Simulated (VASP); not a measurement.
# FeSe2 (Pnnm) in VASP: notebook, part 2 of 2

VASP 6.6.1. The steps go on from the part before.

### 3 Single point, r2SCAN, collinear spin, ferromagnetic start

Input file POSCAR:

```
FeSe2
1.0
    4.7885000000      0.0000000000      0.0000000000
    0.0000000000      5.7782000000      0.0000000000
    0.0000000000      0.0000000000      3.5821000000
Fe Se
2 4
Direct
    0.0000000000      0.0000000000      0.0000000000
    0.5000000000      0.5000000000      0.5000000000
    0.2148000000      0.3692000000      0.0000000000
    0.7852000000      0.6308000000      0.0000000000
    0.7148000000      0.1308000000      0.5000000000
    0.2852000000      0.8692000000      0.5000000000
```

Input file INCAR.step1:

```
PREC = Accurate ; ENCUT = 520
ISMEAR = -1 ; SIGMA = 0.05
LREAL = F ; LASPH = T
NELM = 150 ; ISPIN = 2
MAGMOM = 0.4 0.4 0 0 0 0 ; LMAXMIX = 4
NBANDS = 33 ; GGA = PE
ALGO = Normal ; EDIFF = 1E-4
LWAVE = T ; LCHARG = F
```

Input file INCAR.step2:

```
PREC = Accurate ; ENCUT = 520
EDIFF = 1E-6 ; ISMEAR = -1
SIGMA = 0.05 ; LREAL = F
LASPH = T ; NELM = 150
ALGO = Normal ; ISIF = 2
LWAVE = F ; LCHARG = T
ISPIN = 2 ; MAGMOM = 0.4 0.4 0 0 0 0
LORBIT = 11 ; LMAXMIX = 4
METAGGA = R2SCAN ; LMIXTAU = T
LELF = T ; LVHAR = T
NBANDS = 33 ; ISTART = 1
```

Input file KPOINTS:

```
Automatic mesh
0
Gamma
  5 4 6
```

Potentials or basis: VASP PAW PBE potentials, release 64 (Fe, Se).

Started as:

```sh
cat potpaw_PBE.64/Fe/POTCAR potpaw_PBE.64/Se/POTCAR > POTCAR
cp INCAR.step1 INCAR
mpirun -np 1 vasp_std > vasp.out
cp INCAR.step2 INCAR
mpirun -np 1 vasp_std > vasp.out
```

OUTCAR:

```text
PREC = Accurate
   ENCUT = 520
   EDIFF = 1E-6
   ISMEAR = -1
   LREAL = F
   LASPH = T
   NELM = 150
   ISIF = 2
   ISPIN = 2
   LORBIT = 11
   METAGGA = R2SCAN
   ISTART = 1

 ion  position               nearest neighbor table
   1  0.000  0.000  0.000-   3 2.37   4 2.37   5 2.38   6 2.38   5 2.38   6 2.38
   2  0.500  0.500  0.500-   5 2.37   6 2.37   3 2.38   4 2.38   3 2.38   4 2.38
   3  0.215  0.369  0.000-   1 2.37   2 2.38   2 2.38   4 2.55
   4  0.785  0.631  0.000-   1 2.37   2 2.38   2 2.38   3 2.55
   5  0.715  0.131  0.500-   2 2.37   1 2.38   1 2.38   6 2.55
   6  0.285  0.869  0.500-   2 2.37   1 2.38   1 2.38   5 2.55

  LATTYP: Found a simple orthorhombic cell.
 ALAT       =     3.5821000000
 B/A-ratio  =     1.3367856844
 C/A-ratio  =     1.6130761285

  Lattice vectors:

 A1 = (   0.0000000000,   0.0000000000,   3.5821000000)
 A2 = (   4.7885000000,   0.0000000000,   0.0000000000)
 A3 = (   0.0000000000,   5.7782000000,   0.0000000000)

Analysis of symmetry for initial positions (statically):
=====================================================================
 Subroutine PRICEL returns:
 Original cell was already a primitive cell.

[... 1900 lines left out ...]
  in kB       -4.6797030    -11.4265680      0.5161184      0.0000000      0.0000000      0.0000000
  external PRESSURE =      -5.1967175 kB  Pullay stress =       0.0000000 kB

 VOLUME and BASIS-vectors are now :
 -----------------------------------------------------------------------------
  energy-cutoff  :      520.00
  volume of cell :       99.11
      direct lattice vectors                 reciprocal lattice vectors
     4.788500000  0.000000000  0.000000000     0.208833664  0.000000000  0.000000000
     0.000000000  5.778200000  0.000000000     0.000000000  0.173064276  0.000000000
     0.000000000  0.000000000  3.582100000     0.000000000  0.000000000  0.279165852

 POSITION                                       TOTAL-FORCE (eV/Angst)
 -----------------------------------------------------------------------------------
      0.00000      0.00000      0.00000        -0.000000     -0.000000      0.000000
      2.39425      2.88910      1.79105        -0.000000     -0.000000      0.000000
      1.02857      2.13331      0.00000        -0.095286      0.024407      0.000000
      3.75993      3.64489      0.00000         0.095286     -0.024407     -0.000000
      3.42282      0.75579      1.79105        -0.095286     -0.024407      0.000000
      1.36568      5.02241      1.79105         0.095286      0.024407     -0.000000
 -----------------------------------------------------------------------------------
    total drift:                               -0.000000      0.000000      0.000000

  FREE ENERGIE OF THE ION-ELECTRON SYSTEM (eV)
  ---------------------------------------------------
  free  energy   TOTEN  =       -87.8074206935 eV

  energy  without entropy=      -87.8074007546  energy(sigma->0) =      -87.80741072

 total charge

# of ion       s       p       d       tot
------------------------------------------
    1        0.406   0.568   6.450   7.424
    2        0.406   0.568   6.450   7.424
    3        1.464   2.335   0.087   3.886
    4        1.464   2.335   0.087   3.886
    5        1.464   2.335   0.087   3.886
    6        1.464   2.335   0.087   3.886
--------------------------------------------------
tot          6.667  10.476  13.250  30.392

 magnetization (x)

# of ion       s       p       d       tot
------------------------------------------
    1        0.000  -0.000   0.000   0.000
    2        0.000  -0.000   0.000   0.000
    3       -0.000  -0.000  -0.000  -0.000
    4       -0.000  -0.000  -0.000  -0.000
    5       -0.000  -0.000  -0.000  -0.000
    6       -0.000  -0.000  -0.000  -0.000
--------------------------------------------------
tot         -0.000  -0.000   0.000  -0.000
```

OUTCAR.step1:

```text
PREC = Accurate
   ENCUT = 520
   ISMEAR = -1
   LREAL = F
   LASPH = T
[... 1945 lines left out ...]
      1.02857      2.13331      0.00000         0.141467     -0.102575      0.000000
      3.75993      3.64489      0.00000        -0.141467      0.102575      0.000000
      3.42282      0.75579      1.79105         0.141467      0.102575      0.000000
      1.36568      5.02241      1.79105        -0.141467     -0.102575      0.000000
 -----------------------------------------------------------------------------------
    total drift:                               -0.000000      0.000000      0.000000

  FREE ENERGIE OF THE ION-ELECTRON SYSTEM (eV)
  ---------------------------------------------------
  free  energy   TOTEN  =       -32.6486925525 eV

  energy  without entropy=      -32.6477686832  energy(sigma->0) =      -32.64823062
```

Wall time 19 min (1 thread of Intel Xeon 8259CL, shared host); peak memory 0.37 GiB.

Results:

| Property | Result |
| --- | --- |
| Free energy | -87.8074 eV |
| Pressure | -0.5 GPa |
| Largest force | 0.098 eV/Å |
| Band gap on the k mesh | 0.77 eV (least direct gap 1.35 eV) |
| Net moment | 0.00 μB per cell |
| Valence electrons inside the program's atomic spheres | Fe 7.42; Se 3.89 |

Forces on the atoms (eV/Å):
```
Fe   0.000  0.000  0.000
Fe   0.000  0.000  0.000
Se  -0.095  0.024  0.000
Se   0.095 -0.024  0.000
Se  -0.095 -0.024  0.000
Se   0.095  0.024  0.000
```

Levels at points of the mesh, in eV from the valence-band top:
Spin up:
| k point | band 16 | band 17 | band 18 | band 19 | band 20 | band 21 | band 22 | band 23 | band 24 | band 25 |
| --- | --- | --- | --- | --- | --- | --- | --- | --- | --- | --- |
| (0.00, 0.00, 0.00) | -0.92 | -0.87 | -0.85 | -0.82 | -0.35 | 1.13 | 1.31 | 2.78 | 3.09 | 3.43 |
| (0.00, 0.50, 0.00) | -0.98 | -0.86 | -0.86 | -0.43 | -0.43 | 0.93 | 0.93 | 2.46 | 2.46 | 3.12 |
| (0.00, 0.00, 0.50) | -1.50 | -0.85 | -0.85 | -0.66 | -0.66 | 1.32 | 1.32 | 1.66 | 1.66 | 2.13 |
| (0.00, 0.50, 0.50) | -1.85 | -1.32 | -1.32 | -0.65 | -0.65 | 0.77 | 0.77 | 2.30 | 2.30 | 2.94 |
Spin down:
```tsv
k point	band 18	band 19	band 20	band 21	band 22	band 23
(0.00, 0.00, 0.00)	-0.85	-0.82	-0.35	1.13	1.31	2.78
(0.00, 0.50, 0.00)	-0.86	-0.43	-0.43	0.93	0.93	2.46
(0.00, 0.00, 0.50)	-0.85	-0.66	-0.66	1.32	1.32	1.66
(0.00, 0.50, 0.50)	-1.32	-0.65	-0.65	0.77	0.77	2.30
```

Caveat: the PAW data sets were made with another functional, which shifts forces and pressure a little. A k mesh can miss the band edges.
